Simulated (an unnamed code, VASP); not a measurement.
# GaS: VASP beside the unnamed code, part 2 of 2

One calculation is typed for both programs; each brings its own data sets. How far apart do they land? The cell is taken from a series of runs on this material, whose earlier steps may have relaxed, scaled, displaced or heated it; both programs get it as it stands.

VASP 6.6.1 and the unnamed code.

So far: Set-up; the unnamed code: relaxation of cell and atoms, PBE with D3(BJ); VASP: relaxation of cell and atoms, PBE with D3(BJ).

## Step 3: VASP: relaxation of cell and atoms, PBE with D3(BJ) (continued)

Level of this step: PBE with D3(BJ); plane waves and PAW (Ga_d, S) (VASP).

Numbers of over 12 decimals in the logs are rounded to 6 here.

From OUTCAR (step 3):

```text
ion  position               nearest neighbor table
   1  0.333  0.667  0.170-   6 2.34   6 2.34   6 2.34   3 2.48
   2  0.667  0.333  0.670-   5 2.34   5 2.34   5 2.34   4 2.48
   3  0.333  0.667  0.330-   8 2.34   8 2.34   8 2.34   1 2.48
   4  0.667  0.333  0.830-   7 2.34   7 2.34   7 2.34   2 2.48
   5  0.333  0.667  0.600-   2 2.34   2 2.34   2 2.34
   6  0.667  0.333  0.100-   1 2.34   1 2.34   1 2.34
   7  0.333  0.667  0.900-   4 2.34   4 2.34   4 2.34
   8  0.667  0.333  0.400-   3 2.34   3 2.34   3 2.34

  LATTYP: Found a hexagonal cell.
 ALAT       =     3.5850000000
 C/A-ratio  =     4.3235704324

 Subroutine GETGRP returns: Found 24 space group operations
 (whereof 12 operations were pure point group operations)

The static configuration has the point symmetry D_3d.
 The point group associated with its full space group is D_6h.

 Found     24 irreducible k-points:

   k-points           NKPTS =     24   k-points in BZ     NKDIM =     24   number of bands    NBANDS=     47

   dimension x,y,z NGX =    28 NGY =   28 NGZ =  120
   dimension x,y,z NGXF=    56 NGYF=   56 NGZF=  240

   ENCUT  =  500.0 eV  36.75 Ry    6.06 a.u.   6.54  6.54 28.26*2*pi/ulx,y,z

   NELECT =      76.0000    total number of electrons

 k-points in reciprocal lattice and weights: Automatic mesh
   0.00000000  0.00000000  0.00000000       0.006
   0.11111111  0.00000000  0.00000000       0.037
   0.22222222  0.00000000  0.00000000       0.037
   0.33333333  0.00000000  0.00000000       0.037
   0.44444444  0.00000000  0.00000000       0.037
   0.11111111  0.11111111  0.00000000       0.037
   0.22222222  0.11111111  0.00000000       0.074
   0.33333333  0.11111111  0.00000000       0.074
   0.44444444  0.11111111  0.00000000       0.037
[...]
0.33333333  0.22222222  0.50000000       0.074
   0.33333333  0.33333333  0.50000000       0.012

 Edisp (eV)   -2.19051

 average (electrostatic) potential at core
       1 -66.3211       2 -66.3211       3 -66.3211       4 -66.3211       5 -87.5848
       6 -87.5848       7 -87.5848       8 -87.5848

 E-fermi :   4.7734

 k-point     1 :       0.0000    0.0000    0.0000
  band No.  band energies     occupation
    ...
     34       2.4781      2.00000
     35       2.5248      2.00000
     36       2.5764      2.00000
     37       2.5764      2.00000
     38       3.9866      2.00000
     39       5.6562      0.00000
     40       6.3578      0.00000
     41       6.8317      0.00000
     42       7.0436      0.00000
     43       8.6013      0.00000
    ...

 k-point     2 :       0.1111    0.0000    0.0000
  band No.  band energies     occupation
    ...
     34       2.2782      2.00000
     35       2.2932      2.00000
     36       2.4143      2.00000
     37       2.8127      2.00000
     38       3.8967      2.00000
     39       6.3480      0.00000
     40       6.8342      0.00000
     41       7.3325      0.00000
     42       7.5494      0.00000
     43       8.1915      0.00000
    ...

 k-point     3 :       0.2222    0.0000    0.0000
  band No.  band energies     occupation
    ...
     34       1.8769      2.00000
     35       1.8794      2.00000
     36       2.0428      2.00000
     37       2.9567      2.00000
     38       3.5248      2.00000
     39       6.5602      0.00000
     40       6.8870      0.00000
     41       6.9233      0.00000
     42       6.9450      0.00000
     43       8.7347      0.00000
    ...

 Edisp (eV)   -2.19031

  Total       0.00157     0.00157    -0.00205     0.00000    -0.00000    -0.00000
  in kB       0.01463     0.01463    -0.01907     0.00000    -0.00000    -0.00000
  external pressure =        0.00 kB  Pullay stress =        0.00 kB

  energy-cutoff  :      500.00
  volume of cell :      171.95
      direct lattice vectors                 reciprocal lattice vectors
     3.588016895  0.000000000 -0.000000000     0.278705488  0.160910692  0.000000000
    -1.794008447  3.107313707  0.000000000    -0.000000000  0.321821385 -0.000000000
    -0.000000000  0.000000000 15.422799384     0.000000000 -0.000000000  0.064839072

 POSITION                                       TOTAL-FORCE (eV/Angst)
 -----------------------------------------------------------------------------------
      0.00000      2.07154      2.63159        -0.000000      0.000000      0.001891
      1.79401      1.03577     10.34299         0.000000      0.000000      0.001891
      0.00000      2.07154      5.07981        -0.000000      0.000000     -0.001891
      1.79401      1.03577     12.79121         0.000000     -0.000000     -0.001891
      0.00000      2.07154      9.25299        -0.000000      0.000000      0.004816
      1.79401      1.03577      1.54159         0.000000      0.000000      0.004816
      0.00000      2.07154     13.88121         0.000000      0.000000     -0.004816
      1.79401      1.03577      6.16981        -0.000000      0.000000     -0.004816
 -----------------------------------------------------------------------------------
    total drift:                               -0.000960     -0.000004      0.000000

  FREE ENERGIE OF THE ION-ELECTRON SYSTEM (eV)
  ---------------------------------------------------
  free  energy   TOTEN  =       -35.3994630380 eV

  energy  without entropy=      -35.3994630380  energy(sigma->0) =      -35.39946304

 reached required accuracy - stopping structural energy minimisation

 total charge
# of ion       s       p       d       tot
------------------------------------------
    1        0.876   0.766  10.015  11.657
    2        0.876   0.766  10.015  11.657
    3        0.876   0.766  10.015  11.657
    4        0.876   0.766  10.015  11.657
    5        1.348   2.378   0.000   3.726
    6        1.348   2.378   0.000   3.726
    7        1.348   2.378   0.000   3.726
    8        1.348   2.378   0.000   3.726
--------------------------------------------------
tot          8.896  12.576  40.060  61.531

[... 3 further parts left out ...]
```

## Step 4: Side by side

Known differences besides the potentials themselves: the cutoff is 420 eV in the unnamed code and 500 eV in VASP; the unnamed code adds a Pulay correction to the stress that steers its cell, VASP none. Total energies have different zeros and are not compared.

Both answers:

```tsv
quantity	unnamed code	VASP	difference
volume (Å³)	172.45	171.95	+0.29 %
edge a after relaxation, in the typed setting (Å)	3.590	3.588	+0.06 %
edge c after relaxation, in the typed setting (Å)	15.450	15.423	+0.18 %
```

## Step 5: Outcome

```json
{"difference in volume (relaxation of cell and atoms, PBE with D3(BJ))": "0.29 %"}
```

**Reading.** The difference in volume is 0.29 % (relaxation of cell and atoms, PBE with D3(BJ)), within the 1.2 % picked in this series as the mark of a large difference, as far as the stopping tolerances let one tell. 1 further pair of this series is not shown here. Such differences can come from data sets, numerical settings and the points named under the comparisons, not from the functional's error against experiment.

Wall times of the underlying runs (cell relaxation, PBE+D3(BJ), GaS, 8 atoms, k-mesh 9×9×2), on shared hosts:

| program | cutoff | hardware | wall time |
| --- | --- | --- | --- |
| VASP | 500 eV | 2 MPI ranks of Intel Xeon Platinum 8481C at 2.70GHz (Sapphire Rapids) | not given |
| unnamed code | 420 eV | 4 threads of Arm Neoverse V1 | 16 s |

[Lines on the potential files, build, host, timing and source positions are cut from VASP's logs without a mark.]

[Logs are printed without paths, hosts, clocks, repeated set-up lines and the standing remarks that a program may print on its own settings, such as how far it seeks lower states.]

[Hosts, paths, dates, database ids (printed as entryN), source tags and the programs' standing remarks are cut or masked in the printed files.]

[VASP runs that did not converge can be left out without a line of their own.]
